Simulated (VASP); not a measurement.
# ScTe (P6_3/mmc) in VASP: further runs, part 2 of 2

VASP 6.6.1. Earlier steps stand in the parts before.

**3. Electric field gradients, PBE**

The input, INCAR:

```
SYSTEM = ScTe
PREC = Accurate
ENCUT = 520
EDIFF = 1E-8
ISMEAR = -1
SIGMA = 0.05
LREAL = .FALSE.
LASPH = .TRUE.
NELM = 100
ALGO = Fast
ISIF = 2
LWAVE = .FALSE.
LCHARG = .FALSE.
GGA = PE
LEFG = .TRUE.
NBANDS = 25
```

The input, KPOINTS:

```
Automatic mesh
0
G
  10 10 6
  0 0 0
```

The input, POSCAR:

```
ScTe
1.0
    4.1220014227      0.0000000000      0.0000000000
   -2.0610007114      3.5697579465      0.0000000000
    0.0000000000      0.0000000000      6.7350000000
Sc Te
2 2
Direct
    0.0000000000      0.0000000000      0.0000000000
    0.0000000000      0.0000000000      0.5000000000
    0.3333333333      0.6666666667      0.2500000000
    0.6666666667      0.3333333333      0.7500000000
```

Potentials or basis: VASP PAW PBE potentials, release 64 (Sc_sv, Te).

Run with:

```
$ cat potpaw_PBE.64/Sc_sv/POTCAR potpaw_PBE.64/Te/POTCAR > POTCAR
$ mpirun -np 1 vasp_std > vasp.out
```

OUTCAR:

```text
SYSTEM = ScTe
   PREC = Accurate
   ENCUT = 520
   EDIFF = 1E-8
   ISMEAR = -1
   LREAL = .FALSE.
   LASPH = .TRUE.
   NELM = 100
   ISIF = 2
   GGA = PE

 ion  position               nearest neighbor table
   1  0.000  0.000  0.000-   3 2.92   4 2.92   4 2.92   3 2.92   4 2.92   3 2.92   2 3.37   2 3.37

   2  0.000  0.000  0.500-   3 2.92   4 2.92   4 2.92   3 2.92   4 2.92   3 2.92   1 3.37   1 3.37

   3  0.333  0.667  0.250-   1 2.92   2 2.92   1 2.92   2 2.92   1 2.92   2 2.92
   4  0.667  0.333  0.750-   1 2.92   2 2.92   1 2.92   2 2.92   1 2.92   2 2.92

  LATTYP: Found a hexagonal cell.
 ALAT       =     4.1220014227
 C/A-ratio  =     1.6339150110

  Lattice vectors:

 A1 = (   4.1220014227,   0.0000000000,   0.0000000000)
 A2 = (  -2.0610007114,   3.5697579465,   0.0000000000)
 A3 = (   0.0000000000,   0.0000000000,   6.7350000000)

Analysis of symmetry for initial positions (statically):
=====================================================================
 Subroutine PRICEL returns:
 Original cell was already a primitive cell.

 Routine SETGRP: Setting up the symmetry group for a
 hexagonal supercell.

 Subroutine GETGRP returns: Found 24 space group operations
 (whereof 12 operations were pure point group operations)
 out of a pool of 24 trial point group operations.

The static configuration has the point symmetry D_3d.
 The point group associated with its full space group is D_6h.

Analysis of symmetry for dynamics (positions and initial velocities):
=====================================================================
 Subroutine PRICEL returns:
 Original cell was already a primitive cell.

 Routine SETGRP: Setting up the symmetry group for a
 hexagonal supercell.

 Subroutine GETGRP returns: Found 24 space group operations
 (whereof 12 operations were pure point group operations)
 out of a pool of 24 trial point group operations.

The dynamic configuration has the point symmetry D_3d.
 The point group associated with its full space group is D_6h.

 Subroutine INISYM returns: Found 24 space group operations
 (whereof 12 operations are pure point group operations),
 and found     1 'primitive' translations

----------------------------------------------------------------------------------------

                                     Primitive cell

  volume of cell :      99.1025

  direct lattice vectors                    reciprocal lattice vectors
     4.122001423  0.000000000  0.000000000     0.242600596  0.140065519  0.000000000
    -2.061000711  3.569757946  0.000000000     0.000000000  0.280131038  0.000000000
     0.000000000  0.000000000  6.735000000     0.000000000  0.000000000  0.148478099

  length of vectors
     4.122001423  4.122001423  6.735000000     0.280131038  0.280131038  0.148478099

  position of ions in fractional coordinates (direct lattice)
     0.000000000  0.000000000  0.000000000
     0.000000000  0.000000000  0.500000000
     0.333333333  0.666666667  0.250000000
[... 89 lines left out ...]
   TEBEG  =    0.0;   TEEND  =   0.0 temperature during run
   PSTRESS=    0.0 pullay stress
   NELECT =      34.0000    total number of electrons
   NUPDOWN=      -1.0000    fix difference up-down
   EMIN   =  10.00;   EMAX   =-10.00  energy-range for DOS
   EFERMI =   0.00;   METHOD = LEGACY
   ISMEAR =    -1;   SIGMA  =   0.05  broadening in eV -4-tet -1-fermi 0-gaus
   EFERMI_NEDOS =   21; number of points for ismear=-14 and -15
   IALGO  =     68    algorithm
   IMIX   =      4    mixing-type and parameters
     AMIX     =   0.40;   BMIX     =  1.00
     AMIX_MAG =   1.60;   BMIX_MAG =  1.00
  volume/ion in A,a.u.               =      24.78       167.19
  Fermi-wavevector in a.u.,A,eV,Ry     =   1.146057  2.165734 17.870533  1.313447
  Thomas-Fermi vector in A             =   2.282743
   LORBIT       =      0    0 simple, 1 ext, 2 COOP (PROOUT), +10 PAW based schemes
   GGA     = PE    functional components
   LHFCALC =     F    Hartree Fock is set to
   AEXX    =    0.0000 exact exchange contribution
   IVDW    =     0    specifies the selected vdW correction
   LEPSILON=     F    determine dielectric tensor
   LRPA    =     F    only Hartree local field effects (RPA)
 non-spin polarized calculation
 RMM-DIIS sequential band-by-band and
  energy-cutoff  :      520.00
  volume of cell :       99.10
 maximum number of plane-waves:      2698
 NGX is ok and might be reduce to    32
   NGX = 15   NGY = 15   NGZ = 25

 number of electron      34.0000009 magnetization

 Free energy of the ion-electron system (eV)
  ---------------------------------------------------
  ext. energy  EPLUGINS =         0.00000000
  ---------------------------------------------------
  free energy    TOTEN  =       -23.42595365 eV

  energy without entropy =      -23.40259621  energy(sigma->0) =      -23.41427493

 E-fermi :   7.4753     XC(G=0): -10.0914

 val. band max:        7.4696182602   @ k =   0.2000   0.0000   0.5000
 cond. band min:       7.4864649656   @ k =   0.3000   0.2000   0.5000
 fundamental gap:      0.0168467054
 Fermi energy:         7.4752609511

 k-point     1 :       0.0000    0.0000    0.0000
  band No.  band energies     occupation
      1     -42.8042      2.00000
      2     -42.7896      2.00000
      3     -21.5275      2.00000
      4     -21.5275      2.00000
      5     -21.5081      2.00000
      6     -21.5081      2.00000
[... 661 lines left out ...]
     24       9.7712      0.00000
     25      10.0729      0.00000

 [... further k-points ...]
[... 5 lines left out ...]
  --------------------------------------------------------------------------------------
  -------------------------------------------------------------------------------------
  Total        1.6426483      1.6426483      2.4508923     -0.0000000      0.0000000     -0.0000000
  in kB       26.5564893     26.5564893     39.6232696     -0.0000000      0.0000000     -0.0000000
  external PRESSURE =      30.9120827 kB  Pullay stress =       0.0000000 kB

 VOLUME and BASIS-vectors are now :
 -----------------------------------------------------------------------------
  energy-cutoff  :      520.00
  volume of cell :       99.10
      direct lattice vectors                 reciprocal lattice vectors
     4.122001423  0.000000000  0.000000000     0.242600596  0.140065519  0.000000000
    -2.061000711  3.569757946  0.000000000     0.000000000  0.280131038  0.000000000
     0.000000000  0.000000000  6.735000000     0.000000000  0.000000000  0.148478099

 POSITION                                       TOTAL-FORCE (eV/Angst)
 -----------------------------------------------------------------------------------
      0.00000      0.00000      0.00000         0.000000      0.000000      0.000000
      0.00000      0.00000      3.36750         0.000000      0.000000      0.000000
     -0.00000      2.37984      1.68375         0.000000      0.000000      0.000000
      2.06100      1.18992      5.05125        -0.000000      0.000000     -0.000000
 -----------------------------------------------------------------------------------
    total drift:                                0.000000     -0.000000      0.000000

  FREE ENERGIE OF THE ION-ELECTRON SYSTEM (eV)
  ---------------------------------------------------
  free  energy   TOTEN  =       -23.4259536535 eV

  energy  without entropy=      -23.4025962065  energy(sigma->0) =      -23.41427493

 Electric field gradients (V/A^2)
---------------------------------------------------------------------
 ion       V_xx      V_yy      V_zz      V_xy      V_xz      V_yz
---------------------------------------------------------------------
   1      14.019    14.019   -28.038    -0.001     0.000    -0.000
   2      14.019    14.019   -28.038    -0.001    -0.000     0.000
   3      -7.928    -7.928    15.856    -0.000     0.000    -0.000
   4      -7.928    -7.928    15.856    -0.000     0.000     0.000
---------------------------------------------------------------------

 Electric field gradients after diagonalization (V/A^2)
 (convention: |V_zz| > |V_xx| > |V_yy|)
----------------------------------------------------------------------
 ion       V_xx      V_yy      V_zz     asymmetry (V_yy - V_xx)/ V_zz
----------------------------------------------------------------------
   1      14.020    14.018   -28.038       0.000
   2      14.020    14.018   -28.038       0.000
   3      -7.928    -7.928    15.856       0.000
   4      -7.928    -7.928    15.856       0.000
----------------------------------------------------------------------

           NMR quadrupolar parameters

 Cq : quadrupolar parameter    Cq=e*Q*V_zz/h
 eta: asymmetry parameters     (V_yy - V_xx)/ V_zz
 Q  : nuclear electric quadrupole moment in mb (millibarn)
----------------------------------------------------------------------
 ion       Cq(MHz)       eta       Q (mb)
----------------------------------------------------------------------
   1      -0.068       0.000       1.000
   2      -0.068       0.000       1.000
   3       0.038       0.000       1.000
   4       0.038       0.000       1.000
----------------------------------------------------------------------
```

stdout:

```text
POSCAR found type information on POSCAR ScTe
 POSCAR found :  2 types and       4 ions
 scaLAPACK will be used
 LDA part: xc-table for (Slater+PW92), standard interpolation
 POSCAR, INCAR and KPOINTS ok, starting setup
 FFT: planning ... GRIDC
 FFT: planning ... GRID_SOFT
 FFT: planning ... GRID
 WAVECAR not read
 entering main loop
ion   1

ion   2

ion   3

ion   4
```

Run time: 91 s. Hardware: 1 thread of Intel Xeon 6975P-C (Granite Rapids), shared host; peak memory 0.29 GiB.

Results:

```yaml
Free_energy: -23.4260 eV
Pressure: 3.1 GPa
Band_gap_on_the_k_mesh: none (metal or under the smearing width)
```

Stress tensor (GPa, compression positive):
```
2.66 0.00 0.00
0.00 2.66 0.00
0.00 0.00 3.96
```

Levels at points of the mesh, in eV from the Fermi level:
```csv
k point,band 14,band 15,band 16,band 17,band 18,band 19,band 20,band 21
"(0.00, 0.00, 0.00)",-1.59,-1.55,-1.55,-1.04,-0.02,-0.02,0.12,0.12
"(0.50, 0.00, 0.00)",-4.20,-3.61,-3.19,-1.35,0.52,1.17,1.23,1.24
"(0.00, 0.00, 0.50)",-2.90,-2.90,-2.90,0.49,0.49,0.50,0.50,0.50
"(0.50, 0.00, 0.50)",-3.60,-3.40,-3.40,-0.38,-0.38,1.39,1.41,1.55
```

Electric field gradients, principal values (V/Å²):
| atom | Vxx | Vyy | Vzz |
| --- | --- | --- | --- |
| 1 Sc | 14.018 | 14.020 | -28.038 |
| 2 Sc | 14.018 | 14.020 | -28.038 |
| 3 Te | -7.928 | -7.928 | 15.856 |
| 4 Te | -7.928 | -7.928 | 15.856 |
